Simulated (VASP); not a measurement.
# Ba4Zn4S4O3 (a cell with a defect) in VASP: further runs

One crystal, Ba4Zn4S4O3 (a cell with a defect), is run at these levels: PBE; tasks: single point.

Everything below comes from runs of VASP 6.6.1. Logs are shortened: lines on timing, memory, paths and dates and some standing lists are left out, and cuts for length are marked.

**1. The structure**

The cell holds a defect, 15 atoms: a = 8.000 Å, b = 6.790 Å, c = 6.177 Å, α = 90.00°, β = 90.00°, γ = 72.87°.

**2. Single point, PBE**

File INCAR:

```
ALGO = Normal ; EDIFF = 1E-6
ENCUT = 520 ; GGA = PE
ISIF = 2 ; ISMEAR = -1
LASPH = True ; LCHARG = False
LREAL = Auto ; LWAVE = False
NBANDS = 78 ; NELM = 60
PREC = Accurate ; SIGMA = 0.1
```

File KPOINTS:

```
k-points
0
Gamma
  2 2 2
```

File POSCAR:

```
Ba4Zn4S4O3
1.0
    8.0003640000      0.0000000000      0.0000000000
    2.0000910000     -6.4891510000      0.0000000000
    0.0000000000      0.0000000000     -6.1766100000
Ba Zn S O
4 4 4 3
Direct
    0.2051914589      0.2429912634      0.7568565929
    0.3203438695      0.7659818673      0.2460093806
    0.6665109464      0.2391180295      0.7534508412
    0.7996591351      0.7660325673      0.2461316159
    0.0287714010      0.8656127743      0.7397038181
    0.4492440611      0.1891658863      0.2500131949
    0.5496281671      0.8064511059      0.7461262731
    0.9581268456      0.1768141934      0.2838955349
    0.3381522051      0.6322603681      0.7474632525
    0.1512569579      0.3768059951      0.2548533905
    0.8447201233      0.6218839722      0.7484351448
    0.6617648387      0.3665470260      0.2511473122
    0.0196687256     -0.0682503767      0.1086050439
    0.4951383726      0.0075205524     -0.0064090172
    0.4948271208      0.0112589459      0.5068127986
```

Potentials or basis: VASP PAW PBE potentials, release 64 (Ba_sv, Zn, S, O).

Started as:

```console
cat potpaw_PBE.64/Ba_sv/POTCAR potpaw_PBE.64/Zn/POTCAR potpaw_PBE.64/S/POTCAR potpaw_PBE.64/O/POTCAR > POTCAR
mpirun -np 1 vasp_std > vasp.out
```

OUTCAR:

```text
EDIFF = 1E-6
   ENCUT = 520
   GGA = PE
   ISIF = 2
   ISMEAR = -1
   LASPH = True
   LREAL = Auto
   NELM = 60
   PREC = Accurate

 ion  position               nearest neighbor table
   1  0.205  0.243  0.757-  14 2.81  15 2.84   9 3.13  10 3.20  10 3.22  11 3.25   5 3.27   7 3.40
                             6 3.58   8 3.63   6 3.65   3 3.68   3 4.32   2 4.33   2 4.42
   2  0.320  0.766  0.246-  13 2.49  14 2.90  15 2.95   9 3.20   9 3.22  12 3.23  10 3.30   6 3.33
                             8 3.39   7 3.64   7 3.64   6 3.75   5 3.78   4 3.83   5 3.84   4 4.17
   3  0.667  0.239  0.753-  14 2.80  15 2.80   9 3.15  12 3.19  12 3.22   5 3.24  11 3.31   7 3.34
                             6 3.59   6 3.63   8 3.67   1 3.68   7 3.69   1 4.32   4 4.32   4 4.39
   4  0.800  0.766  0.246-  13 2.50  14 2.95  15 2.99  11 3.21  12 3.22  11 3.24  10 3.24   6 3.37
                             8 3.39   7 3.65   7 3.65   5 3.72   5 3.79   8 3.83   2 3.83   2 4.17
   5  0.029  0.866  0.740-  13 2.32   9 2.52  11 2.52   3 3.24   1 3.27   4 3.72   2 3.78   4 3.79
                             2 3.84
   6  0.449  0.189  0.250-  15 1.96  14 1.97  10 2.35  12 2.36   2 3.33   4 3.37   1 3.58   3 3.59
                             3 3.63   1 3.65   2 3.75
   7  0.550  0.806  0.746-  15 1.99  14 2.01  11 2.32   9 2.33   3 3.34   1 3.40   2 3.64   2 3.64
                             4 3.65   4 3.65   3 3.69
   8  0.958  0.177  0.284-  13 1.92  10 2.35  12 2.35   2 3.39   4 3.39   1 3.63   3 3.67   4 3.83

   9  0.338  0.632  0.747-   7 2.33   5 2.52   1 3.13   3 3.15   2 3.20   2 3.22
  10  0.151  0.377  0.255-   8 2.35   6 2.35   1 3.20   1 3.22   4 3.24   2 3.30
  11  0.845  0.622  0.748-   7 2.32   5 2.52   4 3.21   4 3.24   1 3.25   3 3.31
  12  0.662  0.367  0.251-   8 2.35   6 2.36   3 3.19   4 3.22   3 3.22   2 3.23
  13  0.020  0.932  0.109-   8 1.92   5 2.32   2 2.49   4 2.50
  14  0.495  0.008  0.994-   6 1.97   7 2.01   3 2.80   1 2.81   2 2.90   4 2.95
  15  0.495  0.011  0.507-   6 1.96   7 1.99   3 2.80   1 2.84   2 2.95   4 2.99

  LATTYP: Found a simple monoclinic cell.
 ALAT       =     6.7903935607
 B/A-ratio  =     0.9096100167
 C/A-ratio  =     1.1781885584
 COS(beta)  =    -0.2945471396

  Lattice vectors:

 A1 = (   2.0000910000,  -6.4891510000,   0.0000000000)
 A2 = (   0.0000000000,   0.0000000000,   6.1766100000)
 A3 = (  -8.0003640000,   0.0000000000,   0.0000000000)

Analysis of symmetry for initial positions (statically):
=====================================================================
 Subroutine PRICEL returns:
 Original cell was already a primitive cell.

 Routine SETGRP: Setting up the symmetry group for a
 simple monoclinic supercell.

 Subroutine GETGRP returns: Found  1 space group operations
 (whereof  1 operations were pure point group operations)
 out of a pool of  4 trial point group operations.

The static configuration has the point symmetry C_1 .

Analysis of symmetry for dynamics (positions and initial velocities):
=====================================================================
 Subroutine PRICEL returns:
 Original cell was already a primitive cell.

 Routine SETGRP: Setting up the symmetry group for a
 simple monoclinic supercell.

 Subroutine GETGRP returns: Found  1 space group operations
 (whereof  1 operations were pure point group operations)
 out of a pool of  4 trial point group operations.

The dynamic configuration has the point symmetry C_1 .

 Subroutine INISYM returns: Found  1 space group operations
 (whereof  1 operations are pure point group operations),
 and found     1 'primitive' translations

----------------------------------------------------------------------------------------

                                     Primitive cell

  volume of cell :     320.6622

  direct lattice vectors                    reciprocal lattice vectors
     8.000364000  0.000000000  0.000000000     0.124994313  0.038525841  0.000000000
     2.000091000 -6.489151000  0.000000000     0.000000000 -0.154103364  0.000000000
     0.000000000  0.000000000 -6.176610000     0.000000000  0.000000000 -0.161901108

  length of vectors
     8.000364000  6.790393561  6.176610000     0.130796860  0.154103364  0.161901108

  position of ions in fractional coordinates (direct lattice)
     0.205191459  0.242991263  0.756856593
     0.320343870  0.765981867  0.246009381
     0.666510946  0.239118029  0.753450841
     0.799659135  0.766032567  0.246131616
     0.028771401  0.865612774  0.739703818
     0.449244061  0.189165886  0.250013195
     0.549628167  0.806451106  0.746126273
     0.958126846  0.176814193  0.283895535
     0.338152205  0.632260368  0.747463252
     0.151256958  0.376805995  0.254853391
     0.844720123  0.621883972  0.748435145
     0.661764839  0.366547026  0.251147312
     0.019668726  0.931749623  0.108605044
     0.495138373  0.007520552  0.993590983
     0.494827121  0.011258946  0.506812799

  ion indices of the primitive-cell ions
   primitive index   ion index
                 1           1
                 2           2
                 3           3
                 4           4
                 5           5
                 6           6
                 7           7
                 8           8
                 9           9
                10          10
                11          11
                12          12
                13          13
                14          14
                15          15

----------------------------------------------------------------------------------------

 KPOINTS: k-points

Automatic generation of k-mesh.
 Grid dimensions read from file:
 generate k-points for:    2    2    2

 Generating k-lattice:

  Cartesian coordinates                     Fractional coordinates (reciprocal lattice)
     0.062497156  0.019262921  0.000000000     0.500000000  0.000000000  0.000000000
     0.000000000 -0.077051682  0.000000000     0.000000000  0.500000000  0.000000000
     0.000000000  0.000000000 -0.080950554     0.000000000  0.000000000  0.500000000

  Length of vectors
     0.065398430  0.077051682  0.080950554

  Shift w.r.t. Gamma in fractional coordinates (k-lattice)
     0.000000000  0.000000000  0.000000000

 Subroutine IBZKPT returns following result:
[... 18 lines left out ...]
   dimension x,y,z NGXF=   120 NGYF=  108 NGZF=   96
   ions per type =               4   4   4   3
   NGX,Y,Z   is equivalent  to a cutoff of  12.47, 13.22, 12.92 a.u.
   NGXF,Y,Z  is equivalent  to a cutoff of  24.94, 26.44, 25.84 a.u.
 SYSTEM =  unknown system
   PREC   = accura    normal or accurate (medium, high low for compatibility)
   ISTART =      0    job   : 0-new  1-cont  2-samecut
   ICHARG =      2    charge: 1-file 2-atom 10-const
   ISPIN  =      1    spin polarized calculation?
   LNONCOLLINEAR =      F non collinear calculations
   LSORBIT =      F    spin-orbit coupling
   LASPH  =      T    aspherical Exc in radial PAW
   ENCUT  =  520.0 eV  38.22 Ry    6.18 a.u.  14.88 12.63 11.48*2*pi/ulx,y,z
   NELM   =     60;   NELMIN=  2; NELMDL= -5     # of ELM steps
   EDIFF  = 0.1E-05   stopping-criterion for ELM
   LREAL  =      T    real-space projection
   EDIFFG = 0.1E-04   stopping-criterion for IOM
   NSW    =      0    number of steps for IOM
   IBRION =     -1    ionic relax: 0-MD 1-quasi-New 2-CG
   NFREE  =      0    steps in history (QN), initial steepest desc. (CG)
   ISIF   =      2    stress and relaxation
   ISYM   =      2    0-nonsym 1-usesym 2-fastsym
   POTIM  = 0.5000    time-step for ionic-motion
   TEBEG  =    0.0;   TEEND  =   0.0 temperature during run
   PSTRESS=    0.0 pullay stress
   NELECT =     130.0000    total number of electrons
   NUPDOWN=      -1.0000    fix difference up-down
   EMIN   =  10.00;   EMAX   =-10.00  energy-range for DOS
   EFERMI =   0.00;   METHOD = LEGACY
   ISMEAR =    -1;   SIGMA  =   0.10  broadening in eV -4-tet -1-fermi 0-gaus
   EFERMI_NEDOS =   21; number of points for ismear=-14 and -15
   IALGO  =     38    algorithm
   IMIX   =      4    mixing-type and parameters
     AMIX     =   0.40;   BMIX     =  1.00
     AMIX_MAG =   1.60;   BMIX_MAG =  1.00
  volume/ion in A,a.u.               =      21.38       144.26
  Fermi-wavevector in a.u.,A,eV,Ry     =   1.211639  2.289666 19.974302  1.468070
  Thomas-Fermi vector in A             =   2.347149
   LORBIT       =      0    0 simple, 1 ext, 2 COOP (PROOUT), +10 PAW based schemes
   GGA     = PE    functional components
   LHFCALC =     F    Hartree Fock is set to
   AEXX    =    0.0000 exact exchange contribution
   IVDW    =     0    specifies the selected vdW correction
   LEPSILON=     F    determine dielectric tensor
   LRPA    =     F    only Hartree local field effects (RPA)
 non-spin polarized calculation
  energy-cutoff  :      520.00
  volume of cell :      320.66
 maximum number of plane-waves:      8672
 NGX is ok and might be reduce to    60
   NGX = 29   NGY = 25   NGZ = 23

 number of electron     129.9999986 magnetization

 Free energy of the ion-electron system (eV)
  ---------------------------------------------------
  ext. energy  EPLUGINS =         0.00000000
  ---------------------------------------------------
  free energy    TOTEN  =       -66.97484043 eV

  energy without entropy =      -66.97266843  energy(sigma->0) =      -66.97375443

 E-fermi :   3.9264     XC(G=0):  -9.6767

 val. band max:        3.3645256204   @ k =   0.0000   0.5000   0.5000
 cond. band min:       4.4685787308   @ k =   0.0000   0.0000   0.5000
 fundamental gap:      1.1040531104
 Fermi energy:         3.9264352495

 k-point     1 :       0.0000    0.0000    0.0000
  band No.  band energies     occupation
      1     -24.2181      2.00000
      2     -24.1303      2.00000
      3     -23.9663      2.00000
      4     -23.8836      2.00000
      5     -14.7117      2.00000
      6     -14.4678      2.00000
[... 69 lines left out ...]
     76       7.4367      0.00000
     77       7.6489      0.00000

 k-point     2 :       0.5000    0.0000    0.0000
  band No.  band energies     occupation
      1     -24.2066      2.00000
      2     -24.1422      2.00000
      3     -23.9408      2.00000
      4     -23.9099      2.00000
      5     -14.6947      2.00000
      6     -14.4684      2.00000
[... 69 lines left out ...]
     76       7.2217      0.00000
     77       7.3061      0.00000
[... 398 lines left out ...]
     76       7.3922      0.00000
     77       7.6075      0.00000

 k-point     8 :       0.5000    0.5000    0.5000
  band No.  band energies     occupation
      1     -24.2045      2.00000
      2     -24.1406      2.00000
      3     -23.9409      2.00000
      4     -23.9099      2.00000
      5     -14.5540      2.00000
      6     -14.4851      2.00000
[... 69 lines left out ...]
     76       7.4610      0.00000
     77       7.5226      0.00000
 [bands above 77 left out]

------------------------ aborting loop because EDIFF is reached ----------------------------------------

  FORCE on cell =-STRESS in cart. coord.  units (eV):
  Direction    XX          YY          ZZ          XY          YZ          ZX
  --------------------------------------------------------------------------------------
  -------------------------------------------------------------------------------------
  Total        6.8723086      4.8342152      2.6751454      0.0790219      1.3707285     -0.0575602
  in kB       34.3372437     24.1539829     13.3662681      0.3948302      6.8487957     -0.2875973
  external PRESSURE =      23.9524982 kB  Pullay stress =       0.0000000 kB

 VOLUME and BASIS-vectors are now :
 -----------------------------------------------------------------------------
  energy-cutoff  :      520.00
  volume of cell :      320.66
      direct lattice vectors                 reciprocal lattice vectors
     8.000364000  0.000000000  0.000000000     0.124994313  0.038525841  0.000000000
     2.000091000 -6.489151000  0.000000000     0.000000000 -0.154103364  0.000000000
     0.000000000  0.000000000 -6.176610000     0.000000000  0.000000000 -0.161901108

 POSITION                                       TOTAL-FORCE (eV/Angst)
 -----------------------------------------------------------------------------------
      2.12761     -1.57681     -4.67481        -0.103453      0.019595     -0.071896
      4.09490     -4.97057     -1.51950         0.072615      0.028612     -0.112744
      5.81059     -1.55167     -4.65377         0.133579     -0.003191     -0.063600
      7.92970     -4.97090     -1.52026        -0.075757      0.014000     -0.104760
      1.96149     -5.61709     -4.56886         0.016812      0.071494     -0.003070
      3.97247     -1.22753     -1.54423         0.021860     -0.093970     -0.049873
      6.01020     -5.23318     -4.60853         0.002761      0.054066     -0.027720
      8.01901     -1.14737     -1.75351        -0.018638      0.093391     -0.325782
      3.96992     -4.10283     -4.61679        -0.003419     -0.013590     -0.031974
      1.96376     -2.44515     -1.57413        -0.019201      0.027764     -0.104629
      8.00189     -4.03550     -4.62279         0.019434     -0.034719     -0.039166
      6.02749     -2.37858     -1.55124        -0.002582     -0.015761     -0.067261
      2.02094     -6.04626     -0.67081        -0.037109     -0.248343      1.100162
      3.97633     -0.04880     -6.13702        -0.002991      0.064661     -0.065796
      3.98132     -0.07306     -3.13038        -0.003911      0.035993     -0.031892
 -----------------------------------------------------------------------------------
    total drift:                               -0.003747      0.000172     -0.000571

  FREE ENERGIE OF THE ION-ELECTRON SYSTEM (eV)
  ---------------------------------------------------
  free  energy   TOTEN  =       -66.9748404310 eV

  energy  without entropy=      -66.9726684345  energy(sigma->0) =      -66.97375443
```

Wall time 4.5 min (1 thread of Intel Xeon Platinum 8559C (Emerald Rapids), shared host); peak memory 0.44 GiB.

What came out:

```
Free energy            : -66.9748 eV
Pressure               : 2.4 GPa
Largest force          : 1.128 eV/Å
Band gap on the k mesh : 1.10 eV, indirect (least direct gap 1.39 eV)
```

Forces in eV/Å, atoms in the order of the input:
```
Ba  -0.103  0.020 -0.072
Ba   0.073  0.029 -0.113
Ba   0.134 -0.003 -0.064
Ba  -0.076  0.014 -0.105
Zn   0.017  0.071 -0.003
Zn   0.022 -0.094 -0.050
Zn   0.003  0.054 -0.028
Zn  -0.019  0.093 -0.326
S   -0.003 -0.014 -0.032
S   -0.019  0.028 -0.105
S    0.019 -0.035 -0.039
S   -0.003 -0.016 -0.067
O   -0.037 -0.248  1.100
O   -0.003  0.065 -0.066
O   -0.004  0.036 -0.032
```

Stress tensor (GPa, compression positive):
```
 3.43  0.04 -0.03
 0.04  2.42  0.68
-0.03  0.68  1.34
```

Levels at points of the mesh, in eV from the valence-band top:
| k point | band 61 | band 62 | band 63 | band 64 | band 65 | band 66 | band 67 | band 68 | band 69 | band 70 |
| --- | --- | --- | --- | --- | --- | --- | --- | --- | --- | --- |
| (0.00, 0.00, 0.00) | -1.99 | -1.76 | -1.57 | -1.41 | -1.17 | 1.58 | 1.66 | 1.94 | 2.61 | 2.99 |
| (0.50, 0.00, 0.00) | -2.09 | -1.96 | -1.67 | -1.49 | -0.54 | 1.88 | 2.22 | 2.77 | 2.80 | 3.15 |
| (0.00, 0.50, 0.00) | -2.01 | -1.92 | -1.83 | -1.68 | -0.37 | 1.25 | 1.60 | 2.13 | 2.62 | 2.71 |
| (0.50, 0.50, 0.00) | -1.84 | -1.78 | -1.71 | -1.53 | -0.74 | 1.80 | 2.35 | 2.44 | 2.56 | 2.71 |
| (0.00, 0.00, 0.50) | -2.06 | -1.91 | -1.87 | -1.77 | -0.43 | 1.10 | 1.85 | 2.16 | 2.94 | 3.04 |
| (0.50, 0.00, 0.50) | -2.15 | -2.10 | -2.01 | -1.98 | -0.09 | 1.76 | 2.34 | 2.85 | 3.01 | 3.20 |
| (0.00, 0.50, 0.50) | -2.11 | -2.05 | -1.92 | -1.81 | 0.00 | 1.39 | 1.69 | 1.89 | 2.33 | 2.66 |
| (0.50, 0.50, 0.50) | -2.22 | -2.12 | -2.04 | -1.85 | -0.14 | 1.36 | 2.57 | 2.88 | 2.99 | 3.19 |

Caveat: the k mesh is coarse (spacing up to 0.51 Å⁻¹), so the values aren't converged; spin-orbit coupling is left out, which moves the levels of the heavy elements.

**3. Single point, PBE**

File INCAR:

```
ALGO = Normal
EDIFF = 1E-7
ENCUT = 520
GGA = PE
ISIF = 2
ISMEAR = -1
LASPH = True
LCHARG = False
LREAL = Auto
LWAVE = False
NBANDS = 78
NELM = 80
PREC = Accurate
SIGMA = 0.1
```

KPOINTS is that of step 2.

File POSCAR:

```
Ba4Zn4S4O3
1.0
    8.0003640000      0.0000000000      0.0000000000
    2.0000910000     -6.4891510000      0.0000000000
    0.0000000000      0.0000000000     -6.1766100000
Ba Zn S O
4 4 4 3
Direct
    0.1966602471      0.2307972183      0.7748680911
    0.3148744715      0.7723586645      0.2317539880
    0.6830358240      0.2275775367      0.7705160274
    0.8004158857      0.7694052735      0.2280692807
    0.0361307461      0.8487053237      0.7013926733
    0.4491749243      0.1947861901      0.2597355184
    0.5482729231      0.8051003899      0.7409455996
    0.9618519945      0.1513960763      0.2997913095
    0.3381804272      0.6269612157      0.7399361462
    0.1504636016      0.3742891790      0.2669002900
    0.8472037601      0.6260342840      0.7361923450
    0.6597584431      0.3723937076      0.2626579952
   -0.0007350108      0.0004846551      0.0006417760
    0.4983873966      0.0016461321     -0.0012072966
    0.4995864560     -0.0031061074      0.4976161681
```

Potentials or basis: VASP PAW PBE potentials, release 64 (Ba_sv, Zn, S, O).

Started as:

```console
cat potpaw_PBE.64/Ba_sv/POTCAR potpaw_PBE.64/Zn/POTCAR potpaw_PBE.64/S/POTCAR potpaw_PBE.64/O/POTCAR > POTCAR
mpirun -np 1 vasp_std > vasp.out
```

It took 5.3 min on 1 thread of Intel Xeon Platinum 8559C (Emerald Rapids), shared host; peak memory 0.44 GiB.

The run converged. Its results:

```yaml
Free_energy: -67.4951 eV
Pressure: 0.3 GPa
Largest_force: 0.082 eV/Å
Band_gap_on_the_k_mesh: 1.36 eV, indirect (least direct gap 1.52 eV)
```

Forces in eV/Å, atoms in the order of the input:
```
Ba  -0.025 -0.015  0.046
Ba  -0.032  0.026 -0.035
Ba   0.038 -0.024  0.041
Ba   0.021  0.011 -0.038
Zn  -0.003  0.032  0.020
Zn  -0.003 -0.080  0.016
Zn   0.005  0.078 -0.018
Zn   0.001 -0.025 -0.027
S   -0.009 -0.010  0.015
S    0.007  0.003 -0.012
S   -0.003  0.001  0.013
S    0.001  0.007 -0.011
O   -0.003 -0.003  0.002
O    0.001  0.004 -0.008
O    0.005 -0.005 -0.002
```

Stress tensor (GPa, compression positive):
```
 1.21  0.02 -0.01
 0.02  0.31  1.22
-0.01  1.22 -0.66
```

Levels at points of the mesh, in eV from the valence-band top:
```tsv
k point	band 61	band 62	band 63	band 64	band 65	band 66	band 67	band 68	band 69	band 70
(0.00, 0.00, 0.00)	-1.43	-1.28	-1.18	-1.07	-0.80	2.17	2.19	2.80	2.98	3.19
(0.50, 0.00, 0.00)	-1.67	-1.51	-1.14	-0.98	-0.61	2.33	2.75	3.41	3.62	3.75
(0.00, 0.50, 0.00)	-1.54	-1.36	-1.32	-1.25	-0.50	1.66	2.02	2.85	3.02	3.25
(0.50, 0.50, 0.00)	-1.40	-1.27	-1.25	-1.06	-0.76	2.41	2.87	3.01	3.09	3.10
(0.00, 0.00, 0.50)	-1.61	-1.44	-1.31	-1.30	-0.17	1.36	2.30	2.85	3.25	3.34
(0.50, 0.00, 0.50)	-1.61	-1.57	-1.48	-1.43	0.00	2.21	2.68	3.14	3.38	3.72
(0.00, 0.50, 0.50)	-1.62	-1.48	-1.39	-1.26	-0.01	1.93	2.10	2.23	2.81	3.07
(0.50, 0.50, 0.50)	-1.66	-1.54	-1.51	-1.48	-0.01	1.66	2.96	3.28	3.43	3.53
```

Caveat: the k mesh is coarse (spacing up to 0.51 Å⁻¹), so the values aren't converged; spin-orbit coupling is left out, which moves the levels of the heavy elements.
